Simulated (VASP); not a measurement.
# KMnF3: cell size against the level of theory

How close do the usual functionals, with and without dispersion, come to the cell of KMnF3? The levels: PBEsol, LDA, PBE, r2SCAN and PBEsol + D3(BJ). The start is a cell from a database of measured crystal structures.

Method: PBEsol, spin-polarised from a ferromagnetic start (one magnetic atom a cell); plane waves and PAW (K_sv, Mn_pv, F), in the first sound run; inputs show where later runs differ, in VASP 6.6.1.

### Step 1. The starting structure

Before any relaxation, the start is as follows. The structure is cubic, space group Pm-3m (No. 221). The conventional cell has a = 4.189 Å, b = 4.189 Å, c = 4.189 Å, α = 90.00°, β = 90.00°, γ = 90.00°. K has 12 F at 2.96 Å nearest. Mn has 6 F at 2.09 Å nearest. Nearest to F lie 2 Mn at 2.09 Å and 4 K at 2.96 Å. Farther neighbours and most contacts between anions are not listed.

Structure file:

```xyz
5
Lattice="4.1893 0.0000 0.0000 0.0000 4.1893 0.0000 0.0000 0.0000 4.1893" Properties=species:S:1:pos:R:3 pbc="T T T"
K     2.0947    2.0947    2.0947
Mn    0.0000    0.0000    0.0000
F     2.0947    0.0000    0.0000
F     0.0000    2.0947    0.0000
F     0.0000    0.0000    2.0947
```

### Step 2. Relaxation with PBEsol

The start need not lie at this functional's minimum. ISIF = 3 frees volume, shape and positions, and EDIFFG sets the threshold on forces and stress at which the search stops. PBEsol restores the gradient expansion of exchange and is tuned for the cells of solids.

INCAR

```
SYSTEM = KMnF3
PREC = Accurate
ENCUT = 560
EDIFF = 1E-06
NELM = 100
ISMEAR = -1
SIGMA = 0.05
LREAL = .FALSE.
ALGO = Normal
GGA = PS
NBANDS = 33
ISPIN = 2
MAGMOM = 0 4 0 0 0
LASPH = .TRUE.
LMAXMIX = 4
LORBIT = 11
LWAVE = .FALSE.
LCHARG = .FALSE.
KPAR = 2
IBRION = 2
NSW = 60
ISIF = 3
EDIFFG = -0.01
```

POSCAR

```
KMnF3
1.0
    4.1893000000      0.0000000000      0.0000000000
    0.0000000000      4.1893000000      0.0000000000
    0.0000000000      0.0000000000      4.1893000000
K Mn F
1 1 3
Direct
    0.5000000000      0.5000000000      0.5000000000
    0.0000000000      0.0000000000      0.0000000000
    0.5000000000      0.0000000000      0.0000000000
    0.0000000000      0.5000000000      0.0000000000
    0.0000000000      0.0000000000      0.5000000000
```

KPOINTS

```
Automatic mesh
0
Gamma
5 5 5
0 0 0
```

The projector-augmented-wave data sets are K_sv, Mn_pv and F (PBE family, release 64).

Run with:

```sh
mpirun -np 2 vasp_std
```

The program printed:

```text
[banner, memory and clock lines left out]
running    2 mpi-ranks, on    1 nodes
 distrk:  each k-point on    1 cores,    2 groups
 distr:  one band on    1 cores,    1 groups

 POSCAR found type information on POSCAR K MnF
 POSCAR found :  3 types and       5 ions
|                                                                             |
|               ----> ADVICE to this user running VASP <----                  |
|                                                                             |
|     You enforced a specific xc type in the INCAR file but a different       |
|     [... a line on the potential file left out ...]
|     I HOPE YOU KNOW WHAT YOU ARE DOING!                                     |
|                                                                             |

 LDA part: xc-table for (Slater+PW92), standard interpolation
 POSCAR, INCAR and KPOINTS ok, starting setup
 FFT: planning ... GRIDC
 FFT: planning ... GRID_SOFT
 FFT: planning ... GRID
 WAVECAR not read
 entering main loop
       N       E                     dE             d eps       ncg     rms          rms(c)
DAV:   1     0.469286178292E+03    0.46929E+03   -0.23782E+04  1320   0.142E+03
DAV:   2     0.521238840467E+01   -0.46407E+03   -0.43925E+03  1431   0.422E+02
DAV:   3    -0.301282874500E+02   -0.35341E+02   -0.34908E+02  1613   0.121E+02
DAV:   4    -0.315933651203E+02   -0.14651E+01   -0.14577E+01  1905   0.177E+01
DAV:   5    -0.316068384204E+02   -0.13473E-01   -0.13460E-01  1721   0.146E+00    0.161E+01
DAV:   6    -0.292920172384E+02    0.23148E+01   -0.11852E+01  1558   0.262E+01    0.140E+01
DAV:   7    -0.292569227247E+02    0.35095E-01   -0.92168E-01  1519   0.790E+00    0.926E+00
DAV:   8    -0.292438868014E+02    0.13036E-01   -0.11903E-01  1561   0.256E+00    0.465E+00
DAV:   9    -0.292401021026E+02    0.37847E-02   -0.27978E-02  1526   0.152E+00    0.633E-01
DAV:  10    -0.292411839993E+02   -0.10819E-02   -0.79287E-03  1682   0.614E-01    0.182E-01
DAV:  11    -0.292416510413E+02   -0.46704E-03   -0.55777E-04  1507   0.155E-01    0.101E-01
DAV:  12    -0.292418064470E+02   -0.15541E-03   -0.12375E-04  1599   0.786E-02    0.412E-02
DAV:  13    -0.292418346242E+02   -0.28177E-04   -0.27927E-05  1505   0.346E-02    0.241E-02
DAV:  14    -0.292418398049E+02   -0.51807E-05   -0.50787E-06  1463   0.156E-02    0.608E-03
DAV:  15    -0.292418407177E+02   -0.91282E-06   -0.54166E-07  1028   0.510E-03
   1 F= -.29241841E+02 E0= -.29241841E+02  d E =-.292418E+02  mag=     5.0000
 curvature:   0.00 expect dE= 0.000E+00 dE for cont linesearch  0.000E+00
 trial: gam= 0.00000 g(F)=  0.000E+00 g(S)=  0.750E-03 ort = 0.000E+00 (trialstep = 0.100E+01)
 search vector abs. value=  0.750E-03
 bond charge predicted
       N       E                     dE             d eps       ncg     rms          rms(c)
DAV:   1    -0.292526406838E+02   -0.10801E-01   -0.19662E-01  1530   0.368E+00    0.865E-01
DAV:   2    -0.292427885444E+02    0.98521E-02   -0.29810E-02  1496   0.119E+00    0.479E-01
DAV:   3    -0.292423880837E+02    0.40046E-03   -0.21975E-03  1521   0.397E-01    0.191E-01
DAV:   4    -0.292422514949E+02    0.13659E-03   -0.38548E-04  1762   0.908E-02    0.120E-01
DAV:   5    -0.292422279602E+02    0.23535E-04   -0.68404E-05  2113   0.508E-02    0.516E-02
DAV:   6    -0.292422290918E+02   -0.11315E-05   -0.72833E-06  1948   0.221E-02    0.240E-02
DAV:   7    -0.292422316198E+02   -0.25280E-05   -0.22280E-06  1617   0.843E-03    0.373E-03
DAV:   8    -0.292422318027E+02   -0.18293E-06   -0.23923E-07   723   0.371E-03
   2 F= -.29242232E+02 E0= -.29242232E+02  d E =-.391085E-03  mag=     5.0000
 trial-energy change:   -0.000391  1 .order   -0.000401   -0.000750   -0.000051
 step:   1.0808(harm=  1.0737)  dis= 0.00000  next Energy=   -29.242234 (dE=-0.393E-03)
 reached required accuracy - stopping structural energy minimisation
```

The job ended after 21 s (2 MPI ranks of Intel Xeon 6975P-C (Granite Rapids), shared host; peak memory 0.43 GiB).

Lines that name or quote the potential files are left out of all logs, and their timing lines are given in words.

OUTCAR, selected parts (step 2):

```text
ion  position               nearest neighbor table
   1  0.500  0.500  0.500-
   2  0.000  0.000  0.000-   3 2.09   4 2.09   5 2.09   5 2.09   4 2.09   3 2.09
   3  0.500  0.000  0.000-   2 2.09   2 2.09
   4  0.000  0.500  0.000-   2 2.09   2 2.09
   5  0.000  0.000  0.500-   2 2.09   2 2.09

  LATTYP: Found a simple cubic cell.
 ALAT       =     4.1893000000

 Subroutine GETGRP returns: Found 48 space group operations
 (whereof 48 operations were pure point group operations)

The static configuration has the point symmetry O_h .

 Found     10 irreducible k-points:

   k-points           NKPTS =     10   k-points in BZ     NKDIM =     10   number of bands    NBANDS=     33

   dimension x,y,z NGX =    32 NGY =   32 NGZ =   32
   dimension x,y,z NGXF=    64 NGYF=   64 NGZF=   64

   ENCUT  =  560.0 eV  41.16 Ry    6.42 a.u.   8.08  8.08  8.08*2*pi/ulx,y,z

   NELECT =      43.0000    total number of electrons

 k-points in reciprocal lattice and weights: Automatic mesh
   0.00000000  0.00000000  0.00000000       0.008
   0.20000000  0.00000000  0.00000000       0.048
   0.40000000  0.00000000  0.00000000       0.048
   0.20000000  0.20000000  0.00000000       0.096
   0.40000000  0.20000000  0.00000000       0.192
   0.40000000  0.40000000  0.00000000       0.096
   0.20000000  0.20000000  0.20000000       0.064
   0.40000000  0.20000000  0.20000000       0.192
   0.40000000  0.40000000  0.20000000       0.192
   0.40000000  0.40000000  0.40000000       0.064

 average (electrostatic) potential at core
       1 -34.6664       2 -71.2690       3 -77.4184       4 -77.4184       5 -77.4184

 E-fermi :   3.6425

 spin component 1
 k-point     1 :       0.0000    0.0000    0.0000
  band No.  band energies     occupation
    ...
     20       0.3000      1.00000
     21       0.3000      1.00000
     22       0.3000      1.00000
     23       0.9758      1.00000
     24       0.9758      1.00000
     25       4.1893      0.00002
     26       8.1006      0.00000
     27       8.1006      0.00000
     28      10.4669      0.00000
     29      10.4669      0.00000
    ...

 k-point     2 :       0.2000    0.0000    0.0000
  band No.  band energies     occupation
    ...
     20       0.3064      1.00000
     21       0.5276      1.00000
     22       0.5276      1.00000
     23       0.9779      1.00000
     24       1.4255      1.00000
     25       4.8516      0.00000
     26       8.3453      0.00000
     27       8.3779      0.00000
     28      10.4038      0.00000
     29      10.4038      0.00000
    ...

 k-point     3 :       0.4000    0.0000    0.0000
  band No.  band energies     occupation
    ...
     20       0.3167      1.00000
     21       0.8525      1.00000
     22       0.8525      1.00000
     23       0.9810      1.00000
     24       1.9129      1.00000
     25       6.4388      0.00000
     26       7.9862      0.00000
     27       8.8608      0.00000
     28      10.3073      0.00000
     29      10.3073      0.00000
    ...

 k-point     4 :       0.2000    0.2000    0.0000
  band No.  band energies     occupation
    ...
     20       0.5215      1.00000
     21       0.5418      1.00000
     22       0.6852      1.00000
     23       1.1820      1.00000
     24       1.7392      1.00000
     25       5.3924      0.00000
     26       8.5804      0.00000
     27       8.6776      0.00000
     28      10.0797      0.00000
     29      10.3989      0.00000
    ...

 k-point     5 :       0.4000    0.2000    0.0000
  band No.  band energies     occupation
    ...
     20       0.5381      1.00000
     21       0.8543      1.00000
     22       0.9513      1.00000
     23       1.2352      1.00000
     24       2.2665      1.00000
     25       6.7912      0.00000
     26       8.2909      0.00000
     27       9.1409      0.00000
     28      10.0505      0.00000
     29      10.4013      0.00000
    ...

 k-point     6 :       0.4000    0.4000    0.0000
  band No.  band energies     occupation
    ...
     20       0.8536      1.00000
     21       0.8601      1.00000
     22       1.1387      1.00000
     23       1.3646      1.00000
     24       2.9022      1.00000
     25       7.7142      0.00000
     26       8.8213      0.00000
     27       9.4054      0.00000
     28       9.7654      0.00000
     29      10.6059      0.00000
    ...

  Total       -0.0110526     -0.0110526     -0.0110526     -0.0000000     -0.0000000      0.0000000
  in kB       -0.2419779     -0.2419779     -0.2419779     -0.0000000     -0.0000000      0.0000000
  external PRESSURE =      -0.2419779 kB  Pullay stress =       0.0000000 kB

  energy-cutoff  :      560.00
  volume of cell :       73.18
      direct lattice vectors                 reciprocal lattice vectors
     4.182795408  0.000000000  0.000000000     0.239074567 -0.000000000 -0.000000000
     0.000000000  4.182795408 -0.000000000    -0.000000000  0.239074567  0.000000000
     0.000000000 -0.000000000  4.182795408    -0.000000000  0.000000000  0.239074567

 POSITION                                       TOTAL-FORCE (eV/Angst)
 -----------------------------------------------------------------------------------
      2.09140      2.09140      2.09140         0.000000     -0.000000      0.000000
      0.00000      0.00000      0.00000         0.000000      0.000000      0.000000
      2.09140      0.00000      0.00000         0.000000      0.000000      0.000000
      0.00000      2.09140     -0.00000        -0.000000      0.000000      0.000000
      0.00000     -0.00000      2.09140         0.000000     -0.000000      0.000000
 -----------------------------------------------------------------------------------
    total drift:                                0.000000      0.000000     -0.000000

  FREE ENERGIE OF THE ION-ELECTRON SYSTEM (eV)
  ---------------------------------------------------
  free  energy   TOTEN  =       -29.2422318027 eV

  energy  without entropy=      -29.2422316020  energy(sigma->0) =      -29.24223170

 reached required accuracy - stopping structural energy minimisation

 total charge
# of ion       s       p       d       tot
------------------------------------------
    1        1.951   5.570   0.019   7.540
    2        0.181   6.170   4.974  11.326
    3        1.728   4.350   0.000   6.078
    4        1.728   4.350   0.000   6.078
    5        1.728   4.350   0.000   6.078
--------------------------------------------------
tot          7.315  24.791   4.993  37.100

 magnetization (x)
# of ion       s       p       d       tot
------------------------------------------
    1       -0.000   0.000   0.000   0.000
    2        0.027   0.026   4.509   4.562
    3        0.007   0.061   0.000   0.068
    4        0.007   0.061   0.000   0.068
    5        0.007   0.061   0.000   0.068
--------------------------------------------------
tot          0.047   0.209   4.509   4.765

[... 6 further parts left out ...]
```

The cell holds one magnetic atom, so no antiferromagnetic order fits into it. The gap is read on the k-mesh alone, so it is an upper bound where the band edges lie off the mesh. Direct gaps are counted within one spin. The PAW data sets were made with PBE, which is usual practice but a small mismatch for other functionals. The run keeps the 48 symmetry operations of its start, so it cannot find a distortion of lower symmetry.

Relaxation path:

```csv
step,energy less that of the first step (eV),largest force (eV/Å),pressure (GPa),volume (Å³)
1,0.0000,0.0000,-0.35,73.52
2,-0.0004,0.0000,-0.02,73.18
```

```csv
"conventional cell, symmetrised",before,after,change
a (Å),4.189,4.183,-0.2 %
b (Å),4.189,4.183,-0.2 %
c (Å),4.189,4.183,-0.2 %
volume (Å³/atom),14.70,14.64,-0.5 %
```

Final coordinates:

```xyz
5
Lattice="4.1828 0.0000 0.0000 0.0000 4.1828 0.0000 0.0000 0.0000 4.1828" Properties=species:S:1:pos:R:3 pbc="T T T"
K     2.0914    2.0914    2.0914
Mn    0.0000    0.0000    0.0000
F     2.0914    0.0000    0.0000
F     0.0000    2.0914    0.0000
F     0.0000    0.0000    2.0914
```

A gap read on the k-mesh alone can miss the band edges.

This step gave:

* electrons: 43
* bands: 33
* irreducible k points: 10
* symmetry operations: 48
* free energy (TOTEN): -29.24 eV
* Fermi energy: 3.643 eV
* pressure: -0.02420 GPa
* moment of the cell, from the last line of the log: 5 μB
* metallic: no
* valence top at k: 0.4, 0.4, 0
* conduction bottom at k: 0, 0, 0
* least direct gap on the k-mesh, within one spin: 3.214 eV
* SCF cycles over all ionic steps: 23
* gap on the k-mesh: 1.287 eV

Spin moment in the PAW sphere by atom:

```csv
atom,spin moment in the PAW sphere (μB)
K1,0.00
Mn2,4.56
F3,0.07
F4,0.07
F5,0.07
```

It ends with forces that vanish by symmetry and a pressure of -0.02 GPa. The volume lies -0.5 % from that of the database's start, which holds the thermal and zero-point expansion of its experiment. The conventional cell has a = 4.183 Å.

(Part 1 of 3 ends here.)

[Lines on the potential files, build, host, timing and source positions are cut from VASP's logs without a mark.]

[Logs are printed without paths, hosts, clocks, repeated set-up lines and the standing remarks that a program may print on its own settings, such as how far it seeks lower states.]

[Hosts, paths, dates, database ids (printed as entryN), source tags and the programs' standing remarks are cut or masked in the printed files.]

[A measured line is paired with the nearest computed mode of its activity, which favours agreement.]

[In band tables of VASP the shares of atoms and orbitals are scaled to a sum of 1 inside the atoms' spheres.]
